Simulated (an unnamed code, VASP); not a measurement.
# Li (bcc) in two plane-wave programs

Aim: how closely do two programs agree when they are given the same cell, functional and k mesh? The cell is taken from a series of runs on this material, whose earlier steps may have relaxed, scaled, displaced or heated it; both programs get it as it stands.

Program: the unnamed code. Level of theory: plane waves, with VASP 6.6.1 beside it; r2SCAN0. Results are calculated unless marked as measured.

### 1. Starting point

Symmetry: Im-3m, No. 229, cubic system. Conventional cell: a = 3.475 Å, b = 3.475 Å, c = 3.475 Å, α = 90.00°, β = 90.00°, γ = 90.00°. Nearest to Li lie 8 Li at 3.01 Å.

Structure file:

```cif
data_structure
_symmetry_space_group_name_H-M 'P 1'
_symmetry_Int_Tables_number 1
_cell_length_a 3.0093
_cell_length_b 3.0093
_cell_length_c 3.0093
_cell_angle_alpha 109.471
_cell_angle_beta 109.471
_cell_angle_gamma 109.471
_cell_volume 20.98
loop_
_atom_site_label
_atom_site_type_symbol
_atom_site_fract_x
_atom_site_fract_y
_atom_site_fract_z
_atom_site_occupancy
Li1 Li 0.00000 0.00000 0.00000 1
```

### 2. The unnamed code: single point, r2SCAN0

The unnamed code runs on its PAW soft_1 files.

A single point takes one fixed geometry, so differences don't come from the geometry; what else differs is listed under the comparison.

input.yaml

```yaml
crystal:
  lattice:
    - [-1.7374171432, 1.7374171432, 1.7374171432]
    - [1.7374171432, -1.7374171432, 1.7374171432]
    - [1.7374171432, 1.7374171432, -1.7374171432]
  atoms:
    - { symbol: Li, position: [0.0, 0.0, 0.0] }
basis:
  ecutwfc: 500
  xc_grid: 2
hamiltonian:
  xc: r2scan0
  pseudopotentials: { kind: paw, paw: { folder: soft_1 } }
kpoints:
  mp_grid: { grid: [9, 9, 9] }
scf:
  occupations: { method: fermi_dirac, width: 0.05 }
  max_iter: 150
output:
  forces: true
  stress: true
checkpoint:
  write: "../Li.r2scan0.run"
  compress: false
  write_wavefunctions: false
  write_every: 100000
```

Command:

```
> dft run input.yaml --threads 4 --pin off --max-ram 13189MiB --backend cpu --events-out ev --progress --plain --runs-dir out
```

The log of the run:

```text
Warning: output.stress: scf.convergence.dr2_threshold = 1e-7 eV (the SCF's general default) is looser than the 1e-10 eV advised for a printed stress (1e-10 eV for each atom of the cell: 1). What an SCF threshold leaves in a stress goes as its square root, and in the free energy as the threshold itself, and one threshold admits the most on a small cell: [figures from the program's tests cut] Set scf.convergence.dr2_threshold to 1e-10 eV or tighter. The threshold is an SCF's pass mark: one that does not reach it within its budget of iterations ends unconverged, or closes short of it on a stop that the run arms, and scf.convergence.dr2_threshold's page says what that costs each kind of run
Warning: output.stress: scf.exx.energy_threshold = 1e-6 eV is looser than the 1e-8 eV advised for a stress under a hybrid functional (1e-8 eV for each atom of the cell: 1). Every SCF of the exchange loop can meet its threshold on dr2 while the loop round them stops early: no threshold on dr2 bounds what that leaves in the stress. Set scf.exx.energy_threshold to 1e-8 eV or tighter. The threshold is the loop's pass mark: a loop that does not reach it within its budget of cycles ends unconverged, and scf.exx.energy_threshold's page has the law
Engine: dft, aarch64-unknown-linux-gnu
Pseudopotentials: kind: paw
Pseudopotential: Li, paw, valence charge 3, recommended cutoff 500 eV (meta_gga), soft_1/Li.paw
Functional definition: r2SCAN0
  parameter a = 0.25
  parameter k0 = 0.174
  parameter k1 = 0.065
  parameter a1 = 4.9479
  exchange = (1 - a)*r2scan_x(k0 = k0, k1 = k1, a1 = a1) + a*exact_x
  correlation = r2scan_c
Crystal: 1 atoms, lattice volume = 20.978 Å³
Basis set: ecut = 500 eV, 555 PW (Γ), exchange–correlation on 48×48×48 points (8 copies of the dense FFT grid, shifted against one another)
Bands: 6, of which v1, the nominal top of the filled ones, is band 2 counted from 1 (1 counted from 0)
Symmetry: 48 space group operations
Space group: Im-3m (ITA 229), of the structure as read, at distance tolerance 2.8e-5 Å
k-points: 35 of 729
Non-local potential: Li, projectors of the file, l = 0: 3, l = 1: 2, l = 2: 1
PAW form: soft (Blöchl's): semilocal exchange-correlation on the pseudo side does not see the compensation charge
PAW one-centre angular grid: Li, 302 points (default); XC on 295 of its mesh's 2161 points in the sphere
Initial density: superposition of atomic densities (chi_scale 0.1, normalization cell)
Initial wavefunctions: pseudopotential atomic-orbital guess
Functional: x = r2scan, c = r2scan; τ floored in thin density (d = 2e-4 eV/Å³), warm-up for x = 0.75 r2scan + 0.25 exact, c = r2scan; τ floored in thin density (d = 2e-4 eV/Å³)
iter 1 solved again at ethr=1.29e-4 eV; its pass at ethr=1.00e-1 eV (dr2=3.88e-3 eV) is discarded
SCF iter   1: F=—  HF=-205.123964 eV  |F-HF|=—  |Δ(HF+E_count)|=         —  Δρ=3.95e-3  dr2=3.89e-3  dr2_τ=2.35e-4  ethr=1.29e-4  ⟨swp⟩=3.4  Hψ=1302  notcnv=0
preconditioner: auto → none  [insulator: Δε(μ)=0.294 eV  Ē_g=11.343 eV  σ=0.050 eV  W_gap=0.71  n_scr=0 (ndim 8)  ℏωp=8.1 eV  f_vac=0.000  D(μ)=0.67/eV (n_scr^D=0)]
SCF iter   2: F=—  HF=-205.137799 eV  |F-HF|=—  |Δ(HF+E_count)|=   1.38e-2  Δρ=2.06e-3  dr2=1.03e-3  dr2_τ=3.34e-6  ethr=1.29e-4  ⟨swp⟩=3.0  Hψ=482  notcnv=0  defer=1
iter 3 solved again at ethr=3.16e-8 eV; its pass at ethr=3.44e-5 eV (dr2=9.48e-7 eV) is discarded
SCF iter   3: F=—  HF=-205.139102 eV  |F-HF|=—  |Δ(HF+E_count)|=   1.30e-3  Δρ=8.97e-5  dr2=1.42e-6  dr2_τ=3.06e-7  ethr=3.16e-8  ⟨swp⟩=3.9  Hψ=712  notcnv=0
eigensolver tolerance schedule calibrated: the retry pair's looser diagonalisation under-reported the residual by θ = 0.33 (0.11/decade); ethr = c·dr2/N_el runs at the constant in force after the calibration composes with the one it found (an armed cap, an earlier calibration), c = 8.3e-2
SCF iter   4: F=—  HF=-205.139104 eV  |F-HF|=—  |Δ(HF+E_count)|=   2.33e-6  Δρ=2.67e-5  dr2=7.10e-8  dr2_τ=4.20e-9  ethr=3.16e-8  ⟨swp⟩=3.1  Hψ=322  notcnv=0
SCF iter   5: F=—  HF=-205.139105 eV  |F-HF|=—  |Δ(HF+E_count)|=   2.89e-8  Δρ=3.21e-6  dr2=1.79e-9  dr2_τ=1.29e-10  ethr=1.97e-9  ⟨swp⟩=3.0  Hψ=320  notcnv=0
SCF iter   6: F=-205.139105 eV  HF=-205.139105 eV  |F-HF|=1.69e-10  |Δ(HF+E_count)|=   1.84e-9  Δρ=1.08e-6  dr2=2.42e-10  dr2_τ=1.78e-11  ethr=4.97e-11  ⟨swp⟩=2.0  Hψ=265  notcnv=0
SCF 1 converged in 6 iterations: F = -205.139105 eV  dr2 = 2.42e-10
  greatest PAW one-centre occupation: 0.999 electrons in one spin orbital (limit 2), on the Li atom at site 0 (counted from 0), in its partial waves of l = 0
Initial density: handed on by an earlier stage of this run
Initial wavefunctions: those handed on with the density
Functional: x = 0.75 r2scan + 0.25 exact, c = r2scan; τ floored in thin density (d = 2e-4 eV/Å³)
Frozen-core exchange: fock
iter 1 solved again at ethr=3.47e-7 eV; its pass at ethr=1.00e-1 eV (dr2=1.25e-5 eV) is discarded
SCF iter   1: F=—  HF=-205.089402 eV  |F-HF|=—  |Δ(HF+E_count)|=         —  Δρ=4.73e-4  dr2=1.85e-4  dr2_τ=1.92e-6  ethr=3.47e-7  ⟨swp⟩=5.6  Hψ=1289  notcnv=0
preconditioner: auto → none  [insulator: Δε(μ)=0.587 eV  Ē_g=12.409 eV  σ=0.050 eV  W_gap=0.65  n_scr=0 (ndim 8)  ℏωp=8.1 eV  f_vac=0.000  D(μ)=0.65/eV (n_scr^D=0)]
[...]
SCF iter   4: F=-205.089725 eV  HF=-205.089725 eV  |F-HF|=1.33e-9  |Δ(HF+E_count)|=   4.73e-7  Δρ=3.02e-6  dr2=1.49e-9  dr2_τ=3.81e-11  ethr=4.04e-9  ⟨swp⟩=3.3  Hψ=519  notcnv=0  defer=1
SCF 2 converged in 4 iterations: F = -205.089725 eV  dr2 = 1.49e-9
hybrid outer 1: dexx = +7.834e-4 eV, tail = 8.67e-4 eV
Frozen-core exchange: fock
SCF iter   1: F=—  HF=-205.090382 eV  |F-HF|=—  |Δ(HF+E_count)|=         —  Δρ=1.47e-5  dr2=5.68e-4  dr2_τ=2.30e-9  ethr=1.45e-4  ⟨swp⟩=2.0  Hψ=420  notcnv=0
preconditioner: auto → none  [insulator: Δε(μ)=0.159 eV  Ē_g=12.439 eV  σ=0.050 eV  W_gap=0.66  n_scr=0 (ndim 8)  ℏωp=8.1 eV  f_vac=0.000  D(μ)=0.43/eV (n_scr^D=0)]
SCF iter   2: F=—  HF=-205.090382 eV  |F-HF|=—  |Δ(HF+E_count)|=   5.70e-8  Δρ=7.11e-6  dr2=3.83e-9  dr2_τ=1.77e-10  ethr=4.52e-10  ⟨swp⟩=4.1  Hψ=444  notcnv=0  defer=1
SCF iter   3: F=-205.090382 eV  HF=-205.090382 eV  |F-HF|=2.20e-10  |Δ(HF+E_count)|=   5.09e-9  Δρ=6.20e-7  dr2=5.70e-11  dr2_τ=1.51e-11  ethr=1.06e-10  ⟨swp⟩=3.1  Hψ=414  notcnv=0  defer=1
SCF 3 converged in 3 iterations: F = -205.090382 eV  dr2 = 5.70e-11
  Residual-converged pass: ⟨swp⟩=1.9  Hψ=251  notcnv=0  max |occ|·‖R‖ = 2.4e-6 eV (tolerance 2.4e-6 eV)  dr2=5.70e-11  dr2_τ=1.51e-11  dr2_onsite=2.09e-10  max |Δocc| = 7.8e-15
hybrid outer 2: dexx = +5.135e-4 eV, tail = 1.35e-3 eV, Δε = 6.72e-2 eV (about 1.22e-1 eV left of the loop's levels)
Frozen-core exchange: fock
SCF iter   1: F=—  HF=-205.091292 eV  |F-HF|=—  |Δ(HF+E_count)|=         —  Δρ=7.50e-6  dr2=5.65e-5  dr2_τ=5.61e-10  ethr=1.88e-4  ⟨swp⟩=2.0  Hψ=391  notcnv=0
preconditioner: auto → none  [insulator: Δε(μ)=0.277 eV  Ē_g=12.443 eV  σ=0.050 eV  W_gap=0.86  n_scr=0 (ndim 8)  ℏωp=8.1 eV  f_vac=0.000  D(μ)=0.26/eV (n_scr^D=0)]
SCF iter   2: F=-205.091535 eV  HF=-205.091535 eV  |F-HF|=6.07e-9  |Δ(HF+E_count)|=   2.43e-4  Δρ=5.40e-6  dr2=3.79e-7  dr2_τ=1.15e-10  ethr=1.24e-10  ⟨swp⟩=3.2  Hψ=413  notcnv=0  defer=1
SCF 4 stopped early in 2 iterations: F = -205.091535 eV  dr2 = 3.79e-7
hybrid outer 3: dexx = +2.722e-4 eV, tail = 2.20e-3 eV, Δε = 1.53e-1 eV (about 7.39e-3 eV left of the loop's levels)
Frozen-core exchange: fock
SCF iter   1: F=—  HF=-205.091509 eV  |F-HF|=—  |Δ(HF+E_count)|=         —  Δρ=4.01e-6  dr2=6.66e-7  dr2_τ=6.96e-11  ethr=1.33e-7  ⟨swp⟩=2.1  Hψ=424  notcnv=0
preconditioner: auto → none  [insulator: Δε(μ)=0.364 eV  Ē_g=12.446 eV  σ=0.050 eV  W_gap=0.90  n_scr=0 (ndim 8)  ℏωp=8.1 eV  f_vac=0.000  D(μ)=0.23/eV (n_scr^D=0)]
SCF iter   2: F=-205.091540 eV  HF=-205.091540 eV  |F-HF|=2.20e-9  |Δ(HF+E_count)|=   3.10e-5  Δρ=2.49e-6  dr2=1.47e-9  dr2_τ=4.71e-11  ethr=5.70e-11  ⟨swp⟩=4.0  Hψ=373  notcnv=0
SCF 5 converged in 2 iterations: F = -205.091540 eV  dr2 = 1.47e-9
  Residual-converged pass: ⟨swp⟩=1.5  Hψ=229  notcnv=0  max |occ|·‖R‖ = 2.2e-6 eV (tolerance 2.4e-6 eV)  dr2=1.47e-9  dr2_τ=4.71e-11  dr2_onsite=3.64e-9  max |Δocc| = 2.1e-13
hybrid outer 4: dexx = +2.315e-8 eV, tail = 6.25e-7 eV, Δε = 2.49e-3 eV (about 7.04e-4 eV left of the loop's levels)
Frozen-core exchange: fock
SCF iter   1: F=—  HF=-205.091540 eV  |F-HF|=—  |Δ(HF+E_count)|=         —  Δρ=2.67e-6  dr2=3.49e-10  dr2_τ=5.39e-11  ethr=4.44e-9  ⟨swp⟩=2.8  Hψ=447  notcnv=0
preconditioner: auto → none  [insulator: Δε(μ)=0.364 eV  Ē_g=12.447 eV  σ=0.050 eV  W_gap=0.90  n_scr=0 (ndim 8)  ℏωp=8.1 eV  f_vac=0.000  D(μ)=0.23/eV (n_scr^D=0)]
SCF iter   2: F=-205.091540 eV  HF=-205.091540 eV  |F-HF|=3.54e-10  |Δ(HF+E_count)|=   1.98e-9  Δρ=1.19e-6  dr2=7.49e-11  dr2_τ=1.64e-12  ethr=9.50e-12  ⟨swp⟩=3.0  Hψ=317  notcnv=0
SCF 6 converged in 2 iterations: F = -205.091540 eV  dr2 = 7.49e-11
hybrid outer 5: dexx = +6.222e-11 eV, tail = 1.92e-9 eV, Δε = 1.09e-4 eV (about 2.40e-4 eV left of the loop's levels), ΔF = 3.12e-31 eV/Å (tail inf)
hybrid SCF converged: 5 outer / 13 inner (+6 warm-up), last move |dexx| = 6.22e-11 eV, tail = 1.92e-9 eV
Stability not checked: this state was not tested for a lower state beside it, because the functional holds exact exchange (a hybrid, or Hartree-Fock), whose exchange loop this test does not read (fock_operator; see scf.lower_state_search)
Free energy (F): -205.091540 eV
Frozen-core exchange: fock
Harris-Foulkes:  -205.091540 eV  (|F-HF|=3.54e-10)
Internal energy: -205.089403 eV  (E = F + TS)
E sigma→0 (E₀):  -205.090472 eV
Entropy (-TS):   -0.002137 eV (-2.137 meV/atom)
Fermi energy:    0.833245 eV
--- Per-component energies (eV) ---
  E_band       = -102.795096
  E_kinetic    = 15.570416
  E_local      = -141.251918  (includes V_loc(G=0)·N_el)
  E_nonlocal   = -19.836667
  E_hartree    = 40.797215
  E_xc         = -6.150302
  E_vxc        = -8.484519  (∫ρ·V_xc dr)
  E_exx        = -12.273866  (= α·E_x^exact, valence–valence)
  E_paw        = -14.080319  (= ΣΔE_a)
  E_vpaw       = -6.189344  (= ΣTr[D̂ρ^β])
  E_aug_tail   = 0.000143  (compensation charges beyond the density's cutoff)
  E_vtau       = 0.350155  (kinetic-family band-sum trace: ∫τ·v_τ [+ j·A + Jᵃ·Aᵃ] dr)
  E_ewald      = -67.864106
  E_smearing   = -0.002137  (= −TS)
  E_closure    = -0.000000  (closes the sum)
  Σ components = -205.091540   (vs F -205.091540, Δ=0.00e0)
--- Forces (eV/Å), atoms counted from 1 ---
  atom   1  Li     0.00000000    -0.00000000     0.00000000
  max |Σ_I F_I| component: 1.02e-30 eV/Å
--- Stress (GPa, compression-positive) ---
        0.213027       0.000000       0.000000
        0.000000       0.213027       0.000000
        0.000000       0.000000       0.213027
  P = ⅓ Tr σ = 0.2130 GPa (2.130 kbar)
--- Band table (eV; the first three rows and the last of 35) ---
  k-point 0: bands = ["-50.8630", "-3.9793", "17.2788", "17.2788"]
  k-point 1: bands = ["-50.8608", "-3.6845", "15.4252", "16.1500"]
  k-point 2: bands = ["-50.8553", "-2.7801", "11.6928", "14.5515"]
  k-point 34: bands = ["-50.8348", "6.0572", "7.7077", "7.7077"]
  guard bands above this table: 2 of the run's 6 bands. The solve was not asked for them (output.publish_guard_bands: true or output.eigenvalues: true publishes all)
```

Elapsed: 8.8 s, on 4 threads of Arm Neoverse V1, shared host; peak memory 1 GiB.

The run ends at a pressure of 0.21 GPa.

### 3. VASP: single point, r2SCAN0

The same cell, functional, mesh and smearing now go to VASP, with its own data sets.

Lines of VASP's logs that name or quote its potential files are left out.

The run reads the wave functions of an earlier VASP run, which isn't shown here.

INCAR

```
SYSTEM = Li
PREC = Accurate
ENCUT = 650
EDIFF = 1E-06
NELM = 100
ISMEAR = -1
SIGMA = 0.05
LREAL = .FALSE.
ALGO = Normal
LHFCALC = .TRUE.
AEXX = 0.25
METAGGA = R2SCAN
LASPH = .TRUE.
NBANDS = 7
PRECFOCK = Fast
LORBIT = 11
LWAVE = .FALSE.
LCHARG = .FALSE.
KPAR = 4
ISIF = 2
```

POSCAR

```
Li
1.0
   -1.7374171432      1.7374171432      1.7374171432
    1.7374171432     -1.7374171432      1.7374171432
    1.7374171432      1.7374171432     -1.7374171432
Li
1
Direct
    0.0000000000      0.0000000000      0.0000000000
```

KPOINTS

```
Automatic mesh
0
Gamma
9 9 9
0 0 0
```

The projector-augmented-wave data sets are Li_sv (PBE family, release 64).

Command:

```
> mpirun -np 4 vasp_std
```

The log of the run:

```text
[banner, memory and clock lines left out]
running    4 mpi-ranks, on    1 nodes
 distrk:  each k-point on    1 cores,    4 groups
 distr:  one band on    1 cores,    1 groups

 POSCAR found type information on POSCAR Li
 POSCAR found :  1 types and       1 ions
|                                                                             |
|               ----> ADVICE to this user running VASP <----                  |
|                                                                             |
|     You enforced a specific xc type in the INCAR file but a different       |
|     [... a line on the potential file left out ...]
|     I HOPE YOU KNOW WHAT YOU ARE DOING!                                     |
|                                                                             |

 LDA part: xc-table for (None), standard interpolation
 found WAVECAR, reading the header
 POSCAR, INCAR and KPOINTS ok, starting setup
 FFT: planning ... GRIDC
 FFT: planning ... GRID_SOFT
 FFT: planning ... GRID
 reading WAVECAR
 the WAVECAR file was read successfully
 initial charge from wavefunction
 entering main loop
       N       E                     dE             d eps       ncg     rms          rms(c)
DAV:   1    -0.249033665623E+01   -0.24903E+01   -0.25342E-01   504   0.402E+00    0.855E-02
DAV:   2    -0.249221721423E+01   -0.18806E-02   -0.35292E-03   651   0.684E-01    0.612E-02
DAV:   3    -0.249260979514E+01   -0.39258E-03   -0.21994E-04   721   0.107E-01    0.377E-02
DAV:   4    -0.249339561630E+01   -0.78582E-03   -0.53019E-05   679   0.387E-02    0.236E-02
DAV:   5    -0.249484752958E+01   -0.14519E-02   -0.17447E-05   560   0.220E-02    0.158E-02
DAV:   6    -0.249575065521E+01   -0.90313E-03   -0.72043E-06   490   0.151E-02    0.967E-03
DAV:   7    -0.249585627431E+01   -0.10562E-03   -0.21641E-06   504   0.111E-02    0.543E-03
DAV:   8    -0.249590486750E+01   -0.48593E-04   -0.61547E-07   504   0.682E-03    0.301E-03
DAV:   9    -0.249593405019E+01   -0.29183E-04   -0.20318E-07   511   0.416E-03    0.169E-03
DAV:  10    -0.249595171015E+01   -0.17660E-04   -0.73310E-08   343   0.284E-03    0.981E-04
DAV:  11    -0.249596245897E+01   -0.10749E-04   -0.43431E-08   280   0.200E-03    0.552E-04
DAV:  12    -0.249596902933E+01   -0.65704E-05   -0.22430E-08   280   0.141E-03    0.318E-04
DAV:  13    -0.249597306032E+01   -0.40310E-05   -0.12245E-08   287   0.102E-03    0.185E-04
DAV:  14    -0.249597553951E+01   -0.24792E-05   -0.58276E-09   287   0.721E-04    0.115E-04
DAV:  15    -0.249597707081E+01   -0.15313E-05   -0.28839E-09   280   0.497E-04    0.772E-05
DAV:  16    -0.249597801618E+01   -0.94538E-06   -0.12438E-09   266   0.336E-04
   1 F= -.24959780E+01 E0= -.24949353E+01  d E =-.208537E-02
```

OUTCAR, selected parts (step 3):

```text
ion  position               nearest neighbor table
   1  0.000  0.000  0.000-

  LATTYP: Found a body centered cubic cell.
 ALAT       =     3.4748342864

 Subroutine GETGRP returns: Found 48 space group operations
 (whereof 48 operations were pure point group operations)

The static configuration has the point symmetry O_h .

 Found     35 irreducible k-points:

   k-points           NKPTS =     35   k-points in BZ     NKDIM =    729   number of bands    NBANDS=      7

   dimension x,y,z NGX =    28 NGY =   28 NGZ =   28
   dimension x,y,z NGXF=    56 NGYF=   56 NGZF=   56

   ENCUT  =  650.0 eV  47.77 Ry    6.91 a.u.   6.26  6.26  6.26*2*pi/ulx,y,z

   NELECT =       3.0000    total number of electrons

 k-points in reciprocal lattice and weights: Automatic mesh
   0.00000000  0.00000000  0.00000000       0.001
   0.11111111  0.00000000  0.00000000       0.016
   0.22222222  0.00000000  0.00000000       0.016
   0.33333333  0.00000000  0.00000000       0.016
   0.44444444  0.00000000  0.00000000       0.016
   0.11111111  0.11111111  0.00000000       0.033
   0.22222222  0.11111111  0.00000000       0.066
   0.33333333  0.11111111  0.00000000       0.066
   0.44444444  0.11111111 -0.00000000       0.033
[...]
-0.44444444 -0.44444444  0.33333333       0.011
  -0.44444444  0.44444444  0.44444444       0.008

  exchange ACFDT corr.  =         0.00000000  see jH, gK, PRB 81, 115126

 average (electrostatic) potential at core
       1 -62.0929

 E-fermi :   0.4206

 k-point     1 :       0.0000    0.0000    0.0000
  band No.  band energies     occupation
      1     -51.2327      2.00000
      2      -4.3551      2.00000
      3      16.9600      0.00000
      4      16.9603      0.00000
      5      16.9603      0.00000
      6      21.0516      0.00000
      7      21.0521      0.00000

 k-point     2 :       0.1111    0.0000    0.0000
  band No.  band energies     occupation
      1     -51.2305      2.00000
      2      -4.0587      2.00000
      3      15.0610      0.00000
      4      15.8048      0.00000
      5      16.4721      0.00000
      6      19.1296      0.00000
      7      19.2557      0.00000

 k-point     3 :       0.2222    0.0000    0.0000
  band No.  band energies     occupation
      1     -51.2251      2.00000
      2      -3.1595      2.00000
      3      11.3059      0.00000
      4      14.1887      0.00000
      5      15.3877      0.00000
      6      17.2500      0.00000
      7      18.6741      0.00000

  Total       -0.0114649     -0.0114649     -0.0114649      0.0000000     -0.0000000      0.0000000
  in kB       -0.8756060     -0.8756060     -0.8756060      0.0000000     -0.0000000      0.0000000
  external PRESSURE =      -0.8756060 kB  Pullay stress =       0.0000000 kB

  energy-cutoff  :      650.00
  volume of cell :       20.98
      direct lattice vectors                 reciprocal lattice vectors
    -1.737417143  1.737417143  1.737417143     0.000000000  0.287783508  0.287783508
     1.737417143 -1.737417143  1.737417143     0.287783508  0.000000000  0.287783508
     1.737417143  1.737417143 -1.737417143     0.287783508  0.287783508  0.000000000

 POSITION                                       TOTAL-FORCE (eV/Angst)
 -----------------------------------------------------------------------------------
      0.00000      0.00000      0.00000        -0.000000     -0.000000     -0.000000
 -----------------------------------------------------------------------------------
    total drift:                                0.000000     -0.000000     -0.000000

  FREE ENERGIE OF THE ION-ELECTRON SYSTEM (eV)
  ---------------------------------------------------
  free  energy   TOTEN  =        -2.4959780162 eV

  energy  without entropy=       -2.4938926469  energy(sigma->0) =       -2.49493533

 total charge
# of ion       s       p       d       tot
------------------------------------------
    1        2.031   0.021   0.000   2.052

[... 3 further parts left out ...]
```

The run ends at a pressure of -0.09 GPa.

### 4. Differences

Known differences besides the potentials themselves: exact exchange at q = 0 is treated differently, which shows on coarse meshes; the cutoff is 500 eV in the unnamed code and 650 eV in VASP; VASP takes a coarser grid for exact exchange (PRECFOCK = Fast). Total energies have different zeros and are not compared.

The two programs side by side:

| quantity | unnamed code | VASP | difference |
| --- | --- | --- | --- |
| pressure (GPa) | 0.21 | -0.09 | +0.30 |

### 5. Outcome

```yaml
difference_in_pressure_single_point_r2scan0: 0.30 GPa
```

**Reading.** The difference in pressure is 0.30 GPa (single point, r2SCAN0), within the 1 GPa picked in this series as the mark of a large difference. Such differences can come from data sets, numerical settings and the points named under the comparisons, not from the functional's error against experiment.

[Lines on the potential files, build, host, timing and source positions are cut from VASP's logs without a mark.]

[Logs are printed without paths, hosts, clocks, repeated set-up lines and the standing remarks that a program may print on its own settings, such as how far it seeks lower states.]

[Hosts, paths, dates, database ids (printed as entryN), source tags and the programs' standing remarks are cut or masked in the printed files.]

[VASP runs that did not converge can be left out without a line of their own.]
